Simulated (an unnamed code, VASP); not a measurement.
## GaAs: VASP beside the unnamed code

Aim: how closely do two programs agree when they are given the same cell, functional and k mesh? The cell is taken from a series of runs on this material, whose earlier steps may have relaxed, scaled, displaced or heated it; both programs get it as it stands.

Method: plane waves, with VASP 6.6.1 beside it; PBE, in the unnamed code.

## Step 1: Set-up

It takes space group Imm2 (No. 44, orthorhombic). Conventional cell: a = 4.062 Å, b = 4.144 Å, c = 5.698 Å, α = 90.00°, β = 90.00°, γ = 90.00°. Ga has 4 As at 2.49 to 2.51 Å nearest. As has 4 Ga at 2.49 to 2.51 Å nearest. Farther neighbours are not listed.

## Step 2: VASP: zone-centre phonons, PBE

Second derivatives magnify differences that forces hide, and they need a tight electronic threshold.

Lines of VASP's logs that name or quote its potential files are left out.

Input file INCAR:

```
SYSTEM = GaAs
PREC = Accurate
ENCUT = 500
EDIFF = 1E-08
NELM = 120
ISMEAR = 0
SIGMA = 0.02
LREAL = .FALSE.
ALGO = Normal
GGA = PE
NBANDS = 15
LORBIT = 11
LWAVE = .FALSE.
LCHARG = .FALSE.
ISIF = 2
IBRION = 8
LASPH = .TRUE.
GGA_COMPAT = .FALSE.
KPAR = 2
```

Input file POSCAR:

```
GaAs
1.0
    0.0290271220      2.9013790020      2.8490877852
    2.9013790020      0.0290271220      2.8490877852
    2.9304061240      2.9304061240      0.0000000000
Ga As
1 1
Direct
    0.9987566036      0.9987566036      0.0012433964
    0.7512433964      0.7512433964      0.7487566036
```

Input file KPOINTS:

```
Automatic mesh
0
Gamma
12 12 12
0 0 0
```

Potentials, in the order of the species: Ga_d and As (PBE family, release 64).

Launch:

```
mpirun -np 2 vasp_std
```

Numbers of over 12 decimals in the logs are rounded to 6 here.

The program printed:

```text
[banner, memory and clock lines left out]
running    2 mpi-ranks, on    1 nodes
 distrk:  each k-point on    1 cores,    2 groups
 distr:  one band on    1 cores,    1 groups

 POSCAR found type information on POSCAR GaAs
 POSCAR found :  2 types and       2 ions
 LDA part: xc-table for (Slater+PW92), standard interpolation
 POSCAR, INCAR and KPOINTS ok, starting setup
 FFT: planning ... GRIDC
 FFT: planning ... GRID_SOFT
 FFT: planning ... GRID
 WAVECAR not read
 entering main loop
       N       E                     dE             d eps       ncg     rms          rms(c)
DAV:   1     0.822582796155E+02    0.82258E+02   -0.88672E+03  8582   0.159E+03
DAV:   2    -0.184189835014E+01   -0.84100E+02   -0.80441E+02  9513   0.313E+02
DAV:   3    -0.831491017946E+01   -0.64730E+01   -0.64360E+01 10283   0.690E+01
DAV:   4    -0.841737777693E+01   -0.10247E+00   -0.10245E+00 10271   0.975E+00
DAV:   5    -0.841881914835E+01   -0.14414E-02   -0.14413E-02 10673   0.103E+00    0.273E+00
DAV:   6    -0.828561803212E+01    0.13320E+00   -0.22403E-01 13035   0.791E+00    0.163E+00
DAV:   7    -0.826942435287E+01    0.16194E-01   -0.58057E-02 10615   0.173E+00    0.554E-01
DAV:   8    -0.827030371042E+01   -0.87936E-03   -0.96424E-03 10542   0.116E+00    0.912E-02
DAV:   9    -0.827070826538E+01   -0.40455E-03   -0.95902E-04 10206   0.400E-01    0.539E-02
DAV:  10    -0.827077270942E+01   -0.64444E-04   -0.68090E-05 10914   0.775E-02    0.291E-02
DAV:  11    -0.827082703636E+01   -0.54327E-04   -0.79939E-05  9590   0.675E-02    0.379E-03
DAV:  12    -0.827082743826E+01   -0.40190E-06   -0.13615E-06 10668   0.154E-02    0.150E-03
DAV:  13    -0.827082783989E+01   -0.40164E-06   -0.54233E-07 10073   0.525E-03    0.577E-04
DAV:  14    -0.827082783190E+01    0.79899E-08   -0.12442E-08  8893   0.122E-03
   1 F= -.82708278E+01 E0= -.82708277E+01  d E =-.199169E-06
 Linear response reoptimize wavefunctions to high precision
DAV:   1    -0.827082786696E+01   -0.35057E-07   -0.41538E-09  9877   0.585E-04
DAV:   2    -0.827082786699E+01   -0.29104E-10   -0.13298E-10  7098   0.879E-05
 Linear response DOF=           4
 Linear response progress:
  Degree of freedom:   1/  4
       N       E                     dE             d eps       ncg     rms          rms(c)
RMM:   1    -0.164419755202E+00   -0.16442E+00    0.65718E-02 33040   0.791E+00
RMM:   2    -0.163328623631E+00    0.10911E-02   -0.25450E-02 50419   0.134E+00    0.415E-02
RMM:   3    -0.163477249936E+00   -0.14863E-03   -0.33297E-03 52627   0.402E-01    0.264E-02
RMM:   4    -0.163282583301E+00    0.19467E-03   -0.14971E-03 55790   0.184E-01    0.899E-03
RMM:   5    -0.163286183015E+00   -0.35997E-05   -0.54369E-05 54864   0.462E-02    0.417E-03
RMM:   6    -0.163299532736E+00   -0.13350E-04   -0.10600E-05 52791   0.185E-02    0.574E-04
RMM:   7    -0.163297607025E+00    0.19257E-05   -0.36239E-06 54309   0.767E-03    0.342E-04
RMM:   8    -0.163301469085E+00   -0.38621E-05   -0.14620E-06 52327   0.336E-03    0.833E-05
RMM:   9    -0.163301978569E+00   -0.50948E-06   -0.58150E-07 54388   0.145E-03    0.351E-05
RMM:  10    -0.163302349128E+00   -0.37056E-06   -0.31014E-07 54641   0.686E-04    0.191E-05
RMM:  11    -0.163302499647E+00   -0.15052E-06   -0.14287E-07 50851   0.324E-04    0.865E-06
RMM:  12    -0.163302495065E+00    0.45820E-08   -0.80902E-08 54963   0.158E-04    0.395E-06
 first order change of Fermi-energy   0.24032E-04
 force on displaced ion       1 direction 1 :  -8.180   0.193   0.000
 Linear response progress:
  Degree of freedom:   2/  4
       N       E                     dE             d eps       ncg     rms          rms(c)
RMM:   1    -0.164269093675E+00   -0.16427E+00    0.72974E-02 10634   0.793E+00
RMM:   2    -0.163118594904E+00    0.11505E-02   -0.23901E-02 15992   0.132E+00    0.415E-02
RMM:   3    -0.163387421558E+00   -0.26883E-03   -0.37810E-03 16740   0.409E-01    0.259E-02
RMM:   4    -0.163218675743E+00    0.16875E-03   -0.19959E-03 17719   0.185E-01    0.934E-03
RMM:   5    -0.163177119454E+00    0.41556E-04   -0.54653E-05 17568   0.459E-02    0.409E-03
RMM:   6    -0.163188632100E+00   -0.11513E-04   -0.63644E-06 16814   0.183E-02    0.574E-04
RMM:   7    -0.163186822628E+00    0.18095E-05    0.76301E-06 17312   0.770E-03    0.346E-04
RMM:   8    -0.163190606557E+00   -0.37839E-05    0.30033E-07 16835   0.335E-03    0.108E-04
RMM:   9    -0.163192077095E+00   -0.14705E-05   -0.13110E-07 17075   0.149E-03    0.294E-05
RMM:  10    -0.163192331677E+00   -0.25458E-06    0.89288E-08 17468   0.708E-04    0.166E-05
RMM:  11    -0.163192556438E+00   -0.22476E-06    0.73548E-07 16683   0.335E-04    0.618E-06
RMM:  12    -0.163192550246E+00    0.61919E-08    0.12144E-07 17616   0.163E-04    0.343E-06
RMM:  13    -0.163192633199E+00   -0.82953E-07   -0.32502E-09 17194   0.834E-05    0.104E-06
RMM:  14    -0.163192642798E+00   -0.95993E-08   -0.25307E-08 17004   0.470E-05    0.657E-07
 first order change of Fermi-energy  -0.12172E+01
 force on displaced ion       1 direction 3 :  -0.000  -0.000  -8.229
 Linear response progress:
  Degree of freedom:   3/  4
       N       E                     dE             d eps       ncg     rms          rms(c)
RMM:   1    -0.443339377584E-01   -0.44334E-01    0.63946E-02 58604   0.141E+00
RMM:   2    -0.435667921741E-01    0.76715E-03   -0.36679E-03 46481   0.356E-01    0.775E-02
RMM:   3    -0.435806439848E-01   -0.13852E-04   -0.27893E-04 53043   0.114E-01    0.441E-02
RMM:   4    -0.438303926333E-01   -0.24975E-03   -0.49131E-05 53058   0.522E-02    0.426E-03
RMM:   5    -0.438413931075E-01   -0.11000E-04   -0.41661E-06 53698   0.144E-02    0.228E-03
RMM:   6    -0.438293459960E-01    0.12047E-04   -0.84465E-07 51078   0.533E-03    0.470E-04
RMM:   7    -0.438290031166E-01    0.34288E-06   -0.10751E-07 53727   0.190E-03    0.168E-04
RMM:   8    -0.438287481051E-01    0.25501E-06   -0.23889E-08 51782   0.800E-04    0.470E-05
RMM:   9    -0.438286657591E-01    0.82346E-07   -0.19734E-09 52452   0.305E-04    0.748E-06
RMM:  10    -0.438286034831E-01    0.62276E-07   -0.12019E-09 53033   0.114E-04    0.416E-06
RMM:  11    -0.438286085098E-01   -0.50266E-08   -0.68487E-10 51898   0.487E-05    0.150E-06
 first order change of Fermi-energy   0.75226E-04
 force on displaced ion       2 direction 1 :  -8.169   0.213  -0.000
 Linear response progress:
  Degree of freedom:   4/  4
       N       E                     dE             d eps       ncg     rms          rms(c)
RMM:   1    -0.441793303904E-01   -0.44179E-01    0.63490E-02 18341   0.140E+00
RMM:   2    -0.434950508281E-01    0.68428E-03   -0.36861E-03 14982   0.349E-01    0.765E-02
RMM:   3    -0.434871062351E-01    0.79446E-05   -0.29236E-04 16902   0.112E-01    0.436E-02
RMM:   4    -0.437201932777E-01   -0.23309E-03   -0.53707E-05 16904   0.519E-02    0.425E-03
RMM:   5    -0.437327749790E-01   -0.12582E-04   -0.52908E-06 17165   0.144E-02    0.223E-03
RMM:   6    -0.437225978019E-01    0.10177E-04   -0.84246E-07 16274   0.532E-03    0.525E-04
RMM:   7    -0.437212588781E-01    0.13389E-05   -0.68570E-08 16974   0.197E-03    0.140E-04
RMM:   8    -0.437210852844E-01    0.17359E-06   -0.18614E-08 16484   0.807E-04    0.481E-05
RMM:   9    -0.437209915818E-01    0.93703E-07   -0.64648E-09 16849   0.311E-04    0.159E-05
RMM:  10    -0.437208998396E-01    0.91742E-07   -0.18032E-09 16785   0.116E-04    0.492E-06
RMM:  11    -0.437209151224E-01   -0.15283E-07   -0.84481E-10 16967   0.497E-05    0.137E-06
RMM:  12    -0.437209137862E-01    0.13361E-08   -0.81576E-10 16705   0.234E-05    0.666E-07
 first order change of Fermi-energy   0.12179E+01
 force on displaced ion       2 direction 3 :  -0.000  -0.000  -8.238
 Linear response finished
```

From OUTCAR (step 2):

```text
ion  position               nearest neighbor table
   1  0.999  0.999  0.001-   2 2.49   2 2.49   2 2.51   2 2.51
   2  0.751  0.751  0.749-   1 2.49   1 2.49   1 2.51   1 2.51

  LATTYP: Found a body centered orthorhombic cell.
 ALAT       =     4.0621189846
 B/A-ratio  =     1.0202113969
 C/A-ratio  =     1.4027593953

 Subroutine GETGRP returns: Found  4 space group operations
 (whereof  4 operations were pure point group operations)

The static configuration has the point symmetry C_2v.

 Found    280 irreducible k-points:

   k-points           NKPTS =    280   k-points in BZ     NKDIM =    280   number of bands    NBANDS=     15

   dimension x,y,z NGX =    30 NGY =   30 NGZ =   30
   dimension x,y,z NGXF=    60 NGYF=   60 NGZF=   60

   ENCUT  =  500.0 eV  36.75 Ry    6.06 a.u.   7.41  7.41  7.56*2*pi/ulx,y,z

   NELECT =      18.0000    total number of electrons

 k-points in reciprocal lattice and weights: Automatic mesh
   0.00000000  0.00000000  0.00000000       0.001
   0.08333333  0.00000000  0.00000000       0.002
   0.16666667  0.00000000  0.00000000       0.002
   0.25000000  0.00000000  0.00000000       0.002
   0.33333333  0.00000000  0.00000000       0.002
   0.41666667  0.00000000  0.00000000       0.002
   0.50000000  0.00000000  0.00000000       0.001
   0.08333333  0.08333333  0.00000000       0.001
   0.16666667  0.08333333  0.00000000       0.002
[...]
0.25000000  0.25000000  0.50000000       0.001
  -0.25000000  0.25000000  0.50000000       0.001

 average (electrostatic) potential at core
       1 -66.8629       2 -50.8278

  Total       -0.2489634     -0.2489634      0.0434974     -0.2931645      0.0000000      0.0000000
  in kB       -8.3165797     -8.3165797      1.4530245     -9.7931098      0.0000000      0.0000000
  external PRESSURE =      -5.0600450 kB  Pullay stress =       0.0000000 kB

  energy-cutoff  :      500.00
  volume of cell :       47.96
      direct lattice vectors                 reciprocal lattice vectors
     0.029027122  2.901379002  2.849087785    -0.174073380  0.174073380  0.175494768
     2.901379002  0.029027122  2.849087785     0.174073380 -0.174073380  0.175494768
     2.930406124  2.930406124  0.000000000     0.170624814  0.170624814 -0.175494768

 POSITION                                       TOTAL-FORCE (eV/Angst)
 -----------------------------------------------------------------------------------
      2.93041      2.93041      5.69109        -0.000000     -0.000000     -0.001603
      4.39561      4.39561      4.28072         0.000000      0.000000      0.001603
 -----------------------------------------------------------------------------------
    total drift:                               -0.000001     -0.000001     -0.000057

 Eigenvectors and eigenvalues of the dynamical matrix
 ----------------------------------------------------

   1 f  =    7.529335 THz    47.308204 2PiTHz  251.151567 cm-1    31.138812 meV
             X         Y         Z           dx          dy          dz
      2.930406  2.930406  5.691090     0.508778   -0.508778    0.000000
      4.395609  4.395609  4.280717    -0.491066    0.491066    0.000000

   2 f  =    7.464502 THz    46.900846 2PiTHz  248.988970 cm-1    30.870684 meV
             X         Y         Z           dx          dy          dz
      2.930406  2.930406  5.691090     0.000000    0.000000    0.719507
      4.395609  4.395609  4.280717     0.000000    0.000000   -0.694486

   3 f  =    7.345144 THz    46.150898 2PiTHz  245.007616 cm-1    30.377059 meV
             X         Y         Z           dx          dy          dz
      2.930406  2.930406  5.691090    -0.509393   -0.509393    0.000000
      4.395609  4.395609  4.280717     0.490427    0.490427    0.000000

   4 f/i=    0.001976 THz     0.012417 2PiTHz    0.065921 cm-1     0.008173 meV
             X         Y         Z           dx          dy          dz
      2.930406  2.930406  5.691090    -0.491066    0.491066    0.000000
      4.395609  4.395609  4.280717    -0.508778    0.508778    0.000000

   5 f/i=    0.002105 THz     0.013229 2PiTHz    0.070230 cm-1     0.008707 meV
             X         Y         Z           dx          dy          dz
      2.930406  2.930406  5.691090     0.000000    0.000000   -0.694486
      4.395609  4.395609  4.280717     0.000000    0.000000   -0.719507

   6 f/i=    0.007280 THz     0.045741 2PiTHz    0.242831 cm-1     0.030107 meV
             X         Y         Z           dx          dy          dz
      2.930406  2.930406  5.691090     0.490427    0.490427    0.000000
      4.395609  4.395609  4.280717     0.509393    0.509393    0.000000

 ELASTIC MODULI CONTR FROM IONIC RELAXATION (kBar)
 Direction    XX          YY          ZZ          XY          YZ          ZX
 --------------------------------------------------------------------------------
 XX          -0.4734     -0.4734     -0.7396      7.8703      0.0000      0.0000
 YY          -0.4734     -0.4734     -0.7396      7.8703      0.0000      0.0000
 ZZ          -0.7396     -0.7396     -1.1555     12.2951      0.0000      0.0000
 XY           7.8703      7.8703     12.2951   -130.8299      0.0000      0.0000
 YZ           0.0000      0.0000      0.0000      0.0000   -135.7414     23.0758
 ZX           0.0000      0.0000      0.0000      0.0000     23.0758   -124.4478
 --------------------------------------------------------------------------------
```

Energies printed during the response cycles are not total energies of the cell.

[end of part 1 of 2]

[Lines on the potential files, build, host, timing and source positions are cut from VASP's logs without a mark.]

[Logs are printed without paths, hosts, clocks, repeated set-up lines and the standing remarks that a program may print on its own settings, such as how far it seeks lower states.]

[Hosts, paths, dates, database ids (printed as entryN), source tags and the programs' standing remarks are cut or masked in the printed files.]

[VASP runs that did not converge can be left out without a line of their own.]
